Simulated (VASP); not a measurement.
# ZnAg (P4/mmm) in VASP: single point with PBEsol

Aim: the single point of ZnAg with PBEsol.

Everything below comes from runs of VASP 6.6.1. Logs are shortened: lines on timing, memory, paths and dates and some standing lists are left out, and cuts for length are marked.

## Step 1: The cell of the first run

The structure is tetragonal, space group P4/mmm (No. 123). Conventional cell: a = 3.156 Å, b = 3.156 Å, c = 3.282 Å, α = 90.00°, β = 90.00°, γ = 90.00°. Zn (site symmetry 4/mmm) has 8 Ag at 2.77 Å and 6 Zn at 3.16 to 3.28 Å within 3.7 Å. Ag (site symmetry 4/mmm) has 8 Zn at 2.77 Å and 6 Ag at 3.16 to 3.28 Å within 3.7 Å.

## Step 2: Single point, PBEsol (strain +0.0400 x Voigt [0, 1, 0, 0, 0, 0])

The input, INCAR:

```
PREC = Accurate ; ENCUT = 520
EDIFF = 1E-6 ; ISMEAR = 0
SIGMA = 0.15 ; LREAL = F
LASPH = T ; NELM = 80
ALGO = Fast ; ISIF = 2
LWAVE = F ; LCHARG = F
GGA = PS ; NBANDS = 18
```

The input, KPOINTS:

```
Automatic mesh
0
Gamma
  16 16 16
```

The input, POSCAR:

```
ZnAg
1.0
    3.1560000000      0.0000000000      0.0000000000
    0.0000000000      3.2822400000      0.0000000000
    0.0000000000      0.0000000000      3.1560000000
Zn Ag
1 1
Direct
    0.5000000000      0.5000000000      0.5000000000
    0.0000000000      0.0000000000      0.0000000000
```

Potentials or basis: VASP PAW PBE potentials, release 64 (Zn, Ag).

Started as:

```
> cat potpaw_PBE.64/Zn/POTCAR potpaw_PBE.64/Ag/POTCAR > POTCAR
> mpirun -np 1 vasp_std > vasp.out
```

OUTCAR:

```text
PREC = Accurate
   ENCUT = 520
   EDIFF = 1E-6
   ISMEAR = 0
   LREAL = F
   LASPH = T
   NELM = 80
   ISIF = 2
   GGA = PS

 ion  position               nearest neighbor table
   1  0.500  0.500  0.500-   2 2.77   2 2.77   2 2.77   2 2.77   2 2.77   2 2.77   2 2.77   2 2.77

   2  0.000  0.000  0.000-   1 2.77   1 2.77   1 2.77   1 2.77   1 2.77   1 2.77   1 2.77   1 2.77

  LATTYP: Found a simple tetragonal cell.
 ALAT       =     3.1560000000
 C/A-ratio  =     1.0400000000

  Lattice vectors:

 A1 = (  -3.1560000000,   0.0000000000,   0.0000000000)
 A2 = (   0.0000000000,   0.0000000000,   3.1560000000)
 A3 = (   0.0000000000,   3.2822400000,   0.0000000000)

Analysis of symmetry for initial positions (statically):
=====================================================================
 Subroutine PRICEL returns:
 Original cell was already a primitive cell.

 Routine SETGRP: Setting up the symmetry group for a
 simple tetragonal supercell.

 Subroutine GETGRP returns: Found 16 space group operations
 (whereof 16 operations were pure point group operations)
 out of a pool of 16 trial point group operations.

The static configuration has the point symmetry D_4h.

Analysis of symmetry for dynamics (positions and initial velocities):
=====================================================================
 Subroutine PRICEL returns:
 Original cell was already a primitive cell.

 Routine SETGRP: Setting up the symmetry group for a
 simple tetragonal supercell.

 Subroutine GETGRP returns: Found 16 space group operations
 (whereof 16 operations were pure point group operations)
 out of a pool of 16 trial point group operations.

The dynamic configuration has the point symmetry D_4h.

 Subroutine INISYM returns: Found 16 space group operations
 (whereof 16 operations are pure point group operations),
 and found     1 'primitive' translations

----------------------------------------------------------------------------------------

                                     Primitive cell

  volume of cell :      32.6922

  direct lattice vectors                    reciprocal lattice vectors
     3.156000000  0.000000000  0.000000000     0.316856781  0.000000000  0.000000000
     0.000000000  3.282240000  0.000000000     0.000000000  0.304669981  0.000000000
     0.000000000  0.000000000  3.156000000     0.000000000  0.000000000  0.316856781

  length of vectors
     3.156000000  3.282240000  3.156000000     0.316856781  0.304669981  0.316856781

[... 79 lines left out ...]
   NELM   =     80;   NELMIN=  2; NELMDL= -5     # of ELM steps
   EDIFF  = 0.1E-05   stopping-criterion for ELM
   LREAL  =      F    real-space projection
   EDIFFG = 0.1E-04   stopping-criterion for IOM
   NSW    =      0    number of steps for IOM
   IBRION =     -1    ionic relax: 0-MD 1-quasi-New 2-CG
   NFREE  =      0    steps in history (QN), initial steepest desc. (CG)
   ISIF   =      2    stress and relaxation
   ISYM   =      2    0-nonsym 1-usesym 2-fastsym
   POTIM  = 0.5000    time-step for ionic-motion
   TEBEG  =    0.0;   TEEND  =   0.0 temperature during run
   PSTRESS=    0.0 pullay stress
   NELECT =      23.0000    total number of electrons
   NUPDOWN=      -1.0000    fix difference up-down
   EMIN   =  10.00;   EMAX   =-10.00  energy-range for DOS
   EFERMI =   0.00;   METHOD = LEGACY
   ISMEAR =     0;   SIGMA  =   0.15  broadening in eV -4-tet -1-fermi 0-gaus
   EFERMI_NEDOS =   21; number of points for ismear=-14 and -15
   IALGO  =     68    algorithm
   IMIX   =      4    mixing-type and parameters
     AMIX     =   0.40;   BMIX     =  1.00
     AMIX_MAG =   1.60;   BMIX_MAG =  1.00
  volume/ion in A,a.u.               =      16.35       110.31
  Fermi-wavevector in a.u.,A,eV,Ry     =   1.456027  2.751491 28.844538  2.120014
  Thomas-Fermi vector in A             =   2.572993
   LORBIT       =      0    0 simple, 1 ext, 2 COOP (PROOUT), +10 PAW based schemes
   GGA     = PS    functional components
   LHFCALC =     F    Hartree Fock is set to
   AEXX    =    0.0000 exact exchange contribution
   IVDW    =     0    specifies the selected vdW correction
   LEPSILON=     F    determine dielectric tensor
   LRPA    =     F    only Hartree local field effects (RPA)
 non-spin polarized calculation
 RMM-DIIS sequential band-by-band and
 Gauss-broadening in eV      SIGMA  =   0.15
  energy-cutoff  :      520.00
  volume of cell :       32.69
 maximum number of plane-waves:       904
 NGX is ok and might be reduce to    24
   NGX = 11   NGY = 13   NGZ = 11

 number of electron      23.0000005 magnetization

 Free energy of the ion-electron system (eV)
  ---------------------------------------------------
  ext. energy  EPLUGINS =         0.00000000
  ---------------------------------------------------
  free energy    TOTEN  =        -4.96685941 eV

  energy without entropy =       -4.96082097  energy(sigma->0) =       -4.96384019

 E-fermi :   5.7408     XC(G=0): -12.0203

 val. band max:        5.7374119891   @ k =   0.5000   0.3125   0.3750
 cond. band min:       5.7532268415   @ k =   0.3125   0.1250   0.0000
 fundamental gap:      0.0158148524
 Fermi energy:         5.7408355768

 k-point     1 :       0.0000    0.0000    0.0000
  band No.  band energies     occupation
      1      -3.4265      2.00000
      2      -1.9760      2.00000
      3      -1.9730      2.00000
      4      -1.4623      2.00000
      5      -1.4623      2.00000
      6      -1.4117      2.00000
[... 481 lines left out ...]
      5      -1.3784      2.00000
      6      -1.2918      2.00000
[... 10 lines left out ...]
     17      18.3122      0.00000
     18      20.8563      0.00000

 [... further k-points ...]

------------------------ aborting loop because EDIFF is reached ----------------------------------------

  FORCE on cell =-STRESS in cart. coord.  units (eV):
  Direction    XX          YY          ZZ          XY          YZ          ZX
  --------------------------------------------------------------------------------------
  -------------------------------------------------------------------------------------
  Total       -1.5232569     -1.5577254     -1.5232569      0.0000000      0.0000000      0.0000000
  in kB      -74.6516501    -76.3408781    -74.6516501      0.0000000      0.0000000      0.0000000
  external PRESSURE =     -75.2147261 kB  Pullay stress =       0.0000000 kB

 VOLUME and BASIS-vectors are now :
 -----------------------------------------------------------------------------
  energy-cutoff  :      520.00
  volume of cell :       32.69
      direct lattice vectors                 reciprocal lattice vectors
     3.156000000  0.000000000  0.000000000     0.316856781  0.000000000  0.000000000
     0.000000000  3.282240000  0.000000000     0.000000000  0.304669981  0.000000000
     0.000000000  0.000000000  3.156000000     0.000000000  0.000000000  0.316856781

 POSITION                                       TOTAL-FORCE (eV/Angst)
 -----------------------------------------------------------------------------------
      1.57800      1.64112      1.57800         0.000000      0.000000      0.000000
      0.00000      0.00000      0.00000         0.000000      0.000000      0.000000
 -----------------------------------------------------------------------------------
    total drift:                                0.000000      0.000000     -0.000000

  FREE ENERGIE OF THE ION-ELECTRON SYSTEM (eV)
  ---------------------------------------------------
  free  energy   TOTEN  =        -4.9668594136 eV

  energy  without entropy=       -4.9608209666  energy(sigma->0) =       -4.96384019
```

stdout:

```text
POSCAR found type information on POSCAR ZnAg
 POSCAR found :  2 types and       2 ions
 scaLAPACK will be used
 -----------------------------------------------------------------------------
|                                                                             |
|                                                                             |
|     You enforced a specific xc type in the INCAR file but a different       |
|     I HOPE YOU KNOW WHAT YOU ARE DOING!                                     |
|                                                                             |
 -----------------------------------------------------------------------------

 LDA part: xc-table for (Slater+PW92), standard interpolation
 POSCAR, INCAR and KPOINTS ok, starting setup
 FFT: planning ... GRIDC
 FFT: planning ... GRID_SOFT
 FFT: planning ... GRID
 WAVECAR not read
 entering main loop
WARNING in EDDRMM: call to ZHEGV failed, returncode =   8  4     18
WARNING in EDDRMM: call to ZHEGV failed, returncode =   8  4     18
```

Run time: 76 s. Hardware: 1 thread of AMD EPYC 9R45 (Zen 5), shared host; peak memory 0.32 GiB.

Results:

```
Free energy            : -4.9669 eV
Pressure               : -7.5 GPa
Band gap on the k mesh : zero (an odd number of electrons rules out a gap without spin polarisation)
```

Levels at points of the mesh, in eV from the Fermi level:
```tsv
k point	band 8	band 9	band 10	band 11	band 12	band 13	band 14	band 15	band 16	band 17
(0.00, 0.00, 0.00)	-5.26	-4.24	-4.24	-4.20	4.50	5.62	5.62	9.41	10.90	11.13
(0.50, 0.00, 0.00)	-5.08	-4.95	-4.93	-4.36	-2.45	9.67	10.42	10.49	10.60	11.64
(0.00, 0.50, 0.00)	-5.29	-4.90	-4.90	-4.30	-2.84	10.29	10.29	10.96	11.33	11.33
(0.50, 0.50, 0.00)	-4.43	-4.38	-3.91	-1.60	-1.52	1.13	1.94	10.80	13.29	13.30
(0.50, 0.00, 0.50)	-4.46	-4.46	-3.81	-1.34	-1.34	1.44	2.35	10.00	12.50	12.50
(0.50, 0.50, 0.50)	-5.96	-3.91	-3.79	1.54	3.99	3.99	4.11	4.46	4.46	4.83
```

Caveat: the cell differs from its parent crystal (strain +0.0400 x Voigt [0, 1, 0, 0, 0, 0]); the cell stands under tension; the PAW data sets were made with another functional, which shifts forces and pressure a little.
